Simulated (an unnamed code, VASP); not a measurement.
# Si13Ge22O70 (glassy 63GeO2-37SiO2 (mol %)): VASP beside the unnamed code

One calculation is typed for both programs; each brings its own data sets. How far apart do they land? Of the first pair: The structure shown is the start of the unnamed-code relaxation below; VASP solves that cell, so the two are compared at the walk's first step.

Program: the unnamed code. Level of theory: plane waves, with VASP 6.6.1 beside it; PBE. Results are calculated unless marked as measured.

**1. Starting point**

The cell holds 105 atoms: 22 Ge, 13 Si and 70 O. Its edges and angles: a = 12.037 Å, b = 11.929 Å, c = 11.548 Å, α = 92.2°, β = 90.9°, γ = 90.3°. As first built, before any earlier steps moved the atoms or strained the cell (in the runner's words): 105 atoms (22 Ge, 13 Si, 70 O) placed at random at 3.15 g/cm^3, melted at 4000 K for 10 ps at fixed volume with the Morse and Coulomb pair potential with partial charges (Pedone, Malavasi, Menziani, Cormack and Segre, J. Phys. Chem. B 110, 11780 (2006)). Quenched from 4000 K to 300 K at 25 K/ps and fixed volume, held 10 ps at zero pressure, then minimised at fixed cell.

**2. The unnamed code: relaxation, PBE**

The unnamed code runs on its default PAW (the set named soft_2) files.

The two programs are compared at the cell with which this relaxation starts, whose forces are those of its first step.

input.yaml

```yaml
crystal:
  lattice:
    - [12.03637, -0.03377, -0.0916]
    - [-0.03377, 11.9264, -0.22792]
    - [-0.0916, -0.22792, 11.54558]
  atoms:
    - { symbol: Ge, position: [0.56491, 0.2953, 0.4245] }
    - { symbol: Ge, position: [0.05809, 0.62433, 0.24556] }
    - { symbol: Ge, position: [0.74274, 0.77809, 0.78274] }
    - { symbol: Ge, position: [0.69033, 0.13584, 0.2334] }
    - { symbol: Ge, position: [0.74552, 0.39161, 0.61563] }
    - { symbol: Ge, position: [0.1591, 0.78589, 0.63026] }
    - { symbol: Ge, position: [0.91539, 0.61408, 0.63122] }
    - { symbol: Ge, position: [0.08478, 0.84804, 0.89345] }
    - { symbol: Ge, position: [0.82204, 0.67079, 0.35798] }
    - { symbol: Ge, position: [0.23211, 0.20976, 0.73044] }
    - { symbol: Ge, position: [0.43631, 0.75413, 0.99292] }
    - { symbol: Ge, position: [0.63494, 0.37637, 0.85823] }
    - { symbol: Ge, position: [0.24611, 0.37837, 0.95506] }
    - { symbol: Ge, position: [0.85264, 0.41493, 0.0293] }
    - { symbol: Ge, position: [0.85899, 0.15258, 0.60786] }
    - { symbol: Ge, position: [0.44009, 0.92568, 0.33718] }
    - { symbol: Ge, position: [0.05952, 0.58549, 0.97379] }
    - { symbol: Ge, position: [0.32901, 0.58575, 0.60895] }
    - { symbol: Ge, position: [0.04355, 0.21962, 0.0372] }
    - { symbol: Ge, position: [0.10498, 0.43753, 0.64838] }
    - { symbol: Ge, position: [0.58069, 0.14018, 0.96795] }
    - { symbol: Ge, position: [0.18289, 0.84855, 0.36721] }
    - { symbol: Si, position: [0.91971, 0.20143, 0.35307] }
    - { symbol: Si, position: [0.34233, 0.44892, 0.36636] }
    - { symbol: Si, position: [0.41435, 0.52618, 0.12643] }
    - { symbol: Si, position: [0.13616, 0.99209, 0.13683] }
    - { symbol: Si, position: [0.52179, 0.60819, 0.7889] }
    - { symbol: Si, position: [0.69279, 0.87919, 0.30151] }
    - { symbol: Si, position: [0.69318, 0.77541, 0.04404] }
    - { symbol: Si, position: [0.67249, 0.54685, 0.16979] }
[... 69 atom lines left out ...]
    - { symbol: O, position: [0.04577, 0.09812, 0.12571] }
    - { symbol: O, position: [0.42116, 0.67801, 0.85865] }
    - { symbol: O, position: [0.72356, 0.10042, 0.62423] }
    - { symbol: O, position: [0.1228, 0.63283, 0.10815] }
    - { symbol: O, position: [0.3646, 0.44676, 0.01717] }
    - { symbol: O, position: [0.56944, 0.81821, 0.00247] }
kpoints:
  mp_grid: { grid: [1, 1, 1] }
hamiltonian:
  xc: pbe
scf:
  occupations: { method: fixed }
output:
  forces: true
  eigenvalues: true
  stress: true
relax:
  f_tol: 0.05
  max_steps: 70
```

Launch:

```sh
> dft run input.yaml --threads 4 --pin off --max-ram 12288MiB --backend cpu --events-out ev --progress --plain --runs-dir out
```

Numbers of over 12 decimals in the logs are rounded to 6 here.

The log of the run:

```text
Warning: output.stress: scf.convergence.dr2_threshold = 1e-7 eV (the SCF's general default) is looser than the 1.05e-8 eV advised for a printed stress (1e-10 eV for each atom of the cell: 105). What an SCF threshold leaves in a stress goes as its square root, and in the free energy as the threshold itself, and one threshold admits the most on a small cell: [figures from the program's tests cut] Every solve of this ru [...]
Engine: dft, x86_64-unknown-linux-gnu
Pseudopotentials: kind: paw
Pseudopotential: Ge, paw, valence charge 14, recommended cutoff 420 eV (normal), Ge.paw
Pseudopotential: Si, paw, valence charge 4, recommended cutoff 420 eV (normal), Si.paw
Pseudopotential: O, paw, valence charge 6, recommended cutoff 420 eV (normal), O.paw
Functional definition: PBE
  parameter kappa = 0.804
  parameter beta = 0.066725
  exchange = pbe_x(kappa = kappa, mu = beta*pi^2/3)
  correlation = pbe_c(beta = beta)
Crystal: 105 atoms, lattice volume = 1656.635 Å³
Basis set: ecut = 420 eV, 32341 PW (Γ), exchange–correlation on 162×160×160 points (8 copies of the dense FFT grid, shifted against one another)
Bands: 495, of which v1, the nominal top of the filled ones, is band 390 counted from 1 (389 counted from 0)
Symmetry: 1 space group operations
Space group: P1 (ITA 1), of the structure as read, at distance tolerance 1.2e-4 Å
k-points: 1
Non-local potential: Ge, projectors of the file, l = 0: 2, l = 1: 2, l = 2: 3, l = 3: 1
Non-local potential: Si, projectors of the file, l = 0: 2, l = 1: 2, l = 2: 2
Non-local potential: O, projectors of the file, l = 0: 2, l = 1: 2, l = 2: 1
PAW form: soft (Blöchl's): semilocal exchange-correlation on the pseudo side does not see the compensation charge
PAW one-centre angular grid: Ge, 590 points (default); XC on 64 Gauss nodes
PAW one-centre angular grid: Si, 110 points (default); XC on 64 Gauss nodes
PAW one-centre angular grid: O, 110 points (default); XC on 64 Gauss nodes
Initial density: superposition of atomic densities (neutral atoms: chi_scale 0, normalization atom), corrected by the library's trained network
Initial wavefunctions: pseudopotential atomic-orbital guess
Functional: x = pbe(κ = 0.804, μ = 0.219515), c = pbe(β = 0.066725)
SCF iter   1: F=—  HF=-142507.019242 eV  |F-HF|=—  |Δ(HF+E_count)|=         —  Δρ=2.43e-3  dr2=1.15e-1  ethr=1.77e-3  ⟨swp⟩=5.0  Hψ=1890  notcnv=0  defer=101
preconditioner: auto → Resta (q_TF=auto, 2.406 Å⁻¹)  ε∞=2.7  [insulator: Δε(μ)=2.374 eV  Ē_g=19.460 eV  n_scr=400 (ndim 8)  ℏωp=25.5 eV  f_vac=0.252  ε∞_Penn≈2.7]
SCF iter   2: F=—  HF=-142507.008760 eV  |F-HF|=—  |Δ(HF+E_count)|=   1.05e-2  Δρ=1.29e-3  dr2=2.12e-2  ethr=1.47e-5  ⟨swp⟩=2.0  Hψ=852  notcnv=0  defer=103
SCF iter   3: F=—  HF=-142507.011165 eV  |F-HF|=—  |Δ(HF+E_count)|=   2.40e-3  Δρ=5.43e-4  dr2=6.08e-3  ethr=2.71e-6  ⟨swp⟩=2.0  Hψ=677  notcnv=0  defer=103
SCF iter   4: F=—  HF=-142507.011296 eV  |F-HF|=—  |Δ(HF+E_count)|=   1.31e-4  Δρ=2.06e-4  dr2=7.61e-4  ethr=7.80e-7  ⟨swp⟩=2.0  Hψ=609  notcnv=0  defer=103
SCF iter   5: F=—  HF=-142507.011209 eV  |F-HF|=—  |Δ(HF+E_count)|=   8.65e-5  Δρ=1.10e-4  dr2=1.94e-4  ethr=9.75e-8  ⟨swp⟩=2.0  Hψ=675  notcnv=0  defer=103
SCF iter   6: F=-142507.011187 eV  HF=-142507.011193 eV  |F-HF|=6.06e-6  |Δ(HF+E_count)|=   1.62e-5  Δρ=3.44e-5  dr2=2.03e-5  ethr=8.01e-9  ⟨swp⟩=12.0  Hψ=2762  notcnv=0
SCF 1 converged in 6 iterations: F = -142507.011187 eV  dr2 = 2.03e-5
  greatest PAW one-centre occupation: 0.999 electrons in one spin orbital (limit 2), on the Ge atom at site 6 (counted from 0), in its partial waves of l = 2
relax step   1: F+E_penalty+E_count = -142507.01118726 eV  Δ(F+E_penalty+E_count) = +0.000e0 eV  max|allowed force component| = 3.992e-1 eV/Å  Δτ_max = 0.0000 Å  (6 SCF iters, dr2 threshold 6.25e-5 eV, accepted)
Initial density: handed on by an earlier stage of this run
Initial wavefunctions: those handed on with the density
iter 1 solved again at ethr=2.51e-5 eV; its pass at ethr=3.10e-3 eV (dr2=1.96e-1 eV) is discarded
[...]
--- Relaxed structure (10 steps of the walk, 7 accepted, 0 SCFs on fresh bases) ---
  F+E_penalty+E_count = -142507.43184237 eV   max|allowed force component| = 1.463e-2 eV/Å
  atoms:
    - { symbol: Ge, position: [0.565681, 0.292730, 0.426752] }
    - { symbol: Ge, position: [0.057240, 0.625661, 0.245556] }
    - { symbol: Ge, position: [0.739578, 0.775322, 0.784437] }
    - { symbol: Ge, position: [0.692958, 0.135540, 0.234426] }
    - { symbol: Ge, position: [0.742482, 0.392385, 0.618162] }
    - { symbol: Ge, position: [0.155134, 0.784311, 0.624111] }
    - { symbol: Ge, position: [0.911853, 0.614212, 0.630527] }
    - { symbol: Ge, position: [0.085474, 0.847930, 0.888397] }
    - { symbol: Ge, position: [0.820132, 0.670510, 0.357493] }
    - { symbol: Ge, position: [0.233543, 0.213595, 0.728689] }
    - { symbol: Ge, position: [0.437342, 0.751977, 0.996920] }
    - { symbol: Ge, position: [0.632925, 0.376713, 0.859745] }
    - { symbol: Ge, position: [0.244727, 0.380978, 0.956096] }
    - { symbol: Ge, position: [0.853214, 0.414006, 0.028090] }
    - { symbol: Ge, position: [0.856886, 0.154159, 0.611718] }
    - { symbol: Ge, position: [0.440690, 0.929472, 0.340133] }
    - { symbol: Ge, position: [0.059590, 0.587392, 0.974136] }
    - { symbol: Ge, position: [0.327692, 0.585636, 0.608235] }
    - { symbol: Ge, position: [0.044220, 0.218978, 0.035050] }
    - { symbol: Ge, position: [0.104950, 0.439647, 0.645529] }
    - { symbol: Ge, position: [0.582174, 0.139582, 0.969861] }
    - { symbol: Ge, position: [0.184289, 0.848135, 0.362837] }
    - { symbol: Si, position: [0.917054, 0.206316, 0.357074] }
    - { symbol: Si, position: [0.342743, 0.445013, 0.366431] }
    - { symbol: Si, position: [0.416626, 0.523528, 0.127310] }
    - { symbol: Si, position: [0.139451, 0.991476, 0.131055] }
    - { symbol: Si, position: [0.519105, 0.607734, 0.791943] }
    - { symbol: Si, position: [0.692383, 0.878699, 0.299197] }
    - { symbol: Si, position: [0.692952, 0.772574, 0.044212] }
    - { symbol: Si, position: [0.674297, 0.545735, 0.167774] }
    - { symbol: Si, position: [0.646574, 0.025177, 0.718674] }
    - { symbol: Si, position: [0.030737, 0.080290, 0.804799] }
    - { symbol: Si, position: [0.385480, 0.996428, 0.083506] }
    - { symbol: Si, position: [0.444886, 0.102419, 0.573451] }
    - { symbol: Si, position: [0.102536, 0.394957, 0.371310] }
    - { symbol: O, position: [0.146351, 0.482073, 0.909351] }
    - { symbol: O, position: [0.760102, 0.441956, 0.141958] }
    - { symbol: O, position: [0.699092, 0.599379, 0.298580] }
    - { symbol: O, position: [0.124683, 0.943920, 0.262829] }
    - { symbol: O, position: [0.026871, 0.276873, 0.345159] }
    - { symbol: O, position: [0.405947, 0.657841, 0.104654] }
    - { symbol: O, position: [0.861065, 0.300878, 0.622754] }
    - { symbol: O, position: [0.897312, 0.128213, 0.461822] }
    - { symbol: O, position: [0.623590, 0.687135, 0.765048] }
    - { symbol: O, position: [0.136905, 0.707850, 0.344866] }
    - { symbol: O, position: [0.722251, 0.843644, 0.164548] }
    - { symbol: O, position: [0.455760, 0.378907, 0.392387] }
    - { symbol: O, position: [0.357338, 0.872972, 0.020301] }
    - { symbol: O, position: [0.943315, 0.313798, 0.087429] }
    - { symbol: O, position: [0.588854, 0.221666, 0.291162] }
    - { symbol: O, position: [0.049915, 0.685752, 0.602234] }
    - { symbol: O, position: [0.917043, 0.668326, 0.241191] }
    - { symbol: O, position: [0.881324, 0.606284, 0.473923] }
    - { symbol: O, position: [0.460789, 0.562977, 0.669642] }
    - { symbol: O, position: [0.064499, 0.480599, 0.273141] }
    - { symbol: O, position: [0.963106, 0.086862, 0.682309] }
    - { symbol: O, position: [0.555790, 0.281735, 0.942650] }
    - { symbol: O, position: [0.233197, 0.360378, 0.365639] }
    - { symbol: O, position: [0.412574, 0.022922, 0.458216] }
[...]
- { symbol: O, position: [0.565913, 0.852432, 0.344907] }
    - { symbol: O, position: [0.332473, 0.154541, 0.632743] }
    - { symbol: O, position: [0.050480, 0.097374, 0.120833] }
    - { symbol: O, position: [0.421576, 0.678864, 0.862389] }
    - { symbol: O, position: [0.725922, 0.096029, 0.631168] }
    - { symbol: O, position: [0.119160, 0.634573, 0.108534] }
    - { symbol: O, position: [0.363571, 0.443891, 0.021256] }
    - { symbol: O, position: [0.569758, 0.813849, 0.00464628] }
```

Elapsed: 4.4 min, on 4 threads of Intel Xeon at 2.80GHz (Skylake/Cascade Lake), shared host; peak memory 2.5 GiB.

In the SCF lines HF is the Harris–Foulkes energy and dr2 the Hartree energy of the density residual, in eV; the loop may stop once dr2 is under the threshold and the program's other checks hold. Hψ counts applications of the Hamiltonian.

**3. VASP: single point, PBE, start cell, pair 1**

The same cell, functional and mesh now go to VASP, with its own data sets.

Lines of VASP's logs that name or quote its potential files are left out.

INCAR

```
SYSTEM = Si13Ge22O70
PREC = Accurate
ENCUT = 520
EDIFF = 1E-06
NELM = 120
ISMEAR = 0
SIGMA = 0.01
LREAL = Auto
ALGO = Normal
GGA = PE
NBANDS = 464
LORBIT = 11
LWAVE = .FALSE.
LCHARG = .FALSE.
ISIF = 2
LASPH = .TRUE.
GGA_COMPAT = .FALSE.
EFERMI = MIDGAP
NCORE = 2
```

POSCAR

```
Si13Ge22O70
1.0
   12.0363700000     -0.0337700000     -0.0916000000
   -0.0337700000     11.9264000000     -0.2279200000
   -0.0916000000     -0.2279200000     11.5455800000
Ge Si O
22 13 70
Direct
    0.5649091865      0.2952968252      0.4244957580
    0.0580886817      0.6243316854      0.2455587854
    0.7427384600      0.7780876180      0.7827390718
    0.6903299325      0.1358421754      0.2333962755
    0.7455168522      0.3916094777      0.6156334265
    0.1590987217      0.7858885454      0.6302579134
    0.9153887228      0.6140814108      0.6312208691
    0.0847828752      0.8480427728      0.8934459785
    0.8220371803      0.6707934481      0.3579799238
    0.2321125179      0.2097632702      0.7304414981
    0.4363124827      0.7541287224      0.9929208616
    0.6349359274      0.3763708380      0.8582282200
    0.2461091443      0.3783696330      0.9550565328
    0.8526404403      0.4149258328      0.0292988105
    0.8589909062      0.1525817395      0.6078568593
    0.4400866276      0.9256784009      0.3371760064
    0.0595172196      0.5854873743      0.9737922270
    0.3290078588      0.5857510817      0.6089465844
    0.0435533641      0.2196178556      0.0372042626
    0.1049790770      0.4375271827      0.6483812229
    0.5806898609      0.1401785109      0.9679496983
    0.1828867053      0.8485520045      0.3672101700
    0.9197077813      0.2014295512      0.3530662865
    0.3423306847      0.4489168557      0.3663631122
    0.4143483294      0.5261778858      0.1264276694
    0.1361570501      0.9920918695      0.1368306802
    0.5217936887      0.6081908372      0.7889006146
    0.6927926767      0.8791937646      0.3015132763
    0.6931840188      0.7754096479      0.0440365077
    0.6724884555      0.5468463854      0.1697911383
[... 69 atom lines left out ...]
    0.0457719543      0.0981181892      0.1257066175
    0.4211609269      0.6780106384      0.8586498492
    0.7235628584      0.1004166040      0.6242272203
    0.1228009339      0.6328311232      0.1081525082
    0.3645999335      0.4467589240      0.0171687042
    0.5694372487      0.8182094709      0.0024725267
```

KPOINTS

```
Automatic mesh
0
Gamma
1 1 1
0 0 0
```

PAW data sets: Ge_d, Si and O (PBE family, release 64).

Launch:

```sh
> mpirun -np 8 vasp_gam
```

The log of the run:

```text
[banner, memory and clock lines left out]
running    8 mpi-ranks, on    1 nodes
[...]
LDA part: xc-table for (Slater+PW92), standard interpolation
 POSCAR, INCAR and KPOINTS ok, starting setup
[...]
entering main loop
       N       E                     dE             d eps       ncg     rms          rms(c)
DAV:   1     0.247746622927E+05    0.24775E+05   -0.25963E+05  1192   0.378E+03
DAV:   2     0.524061305638E+04   -0.19534E+05   -0.18512E+05   976   0.112E+03
DAV:   3    -0.100893010106E+03   -0.53415E+04   -0.50640E+04  1048   0.375E+02
DAV:   4    -0.791875905592E+03   -0.69098E+03   -0.67781E+03  1072   0.157E+02
[...]
DAV:  17    -0.722816124201E+03   -0.29065E-05   -0.14553E-04  1328   0.451E-02    0.117E-02
DAV:  18    -0.722816125407E+03   -0.12059E-05   -0.43680E-05  1200   0.195E-02    0.766E-03
DAV:  19    -0.722816124784E+03    0.62288E-06   -0.38725E-06   824   0.171E-02
   1 F= -.72281612E+03 E0= -.72281612E+03  d E =0.000000E+00
```

Parts of OUTCAR (step 3):

```text
  FREE ENERGIE OF THE ION-ELECTRON SYSTEM (eV)
  ---------------------------------------------------
  free  energy   TOTEN  =      -722.8161247843 eV

  energy  without entropy=     -722.8161247843  energy(sigma->0) =     -722.81612478
```

The run ends at a pressure of -3.96 GPa, with forces up to 0.41 eV/Å.

(Continued in part 2 of 2.)

[Lines on the potential files, build, host, timing and source positions are cut from VASP's logs without a mark.]

[Logs are printed without paths, hosts, clocks, repeated set-up lines and the standing remarks that a program may print on its own settings, such as how far it seeks lower states.]

[Hosts, paths, dates, database ids (printed as entryN), source tags and the programs' standing remarks are cut or masked in the printed files.]

[VASP runs that did not converge can be left out without a line of their own.]
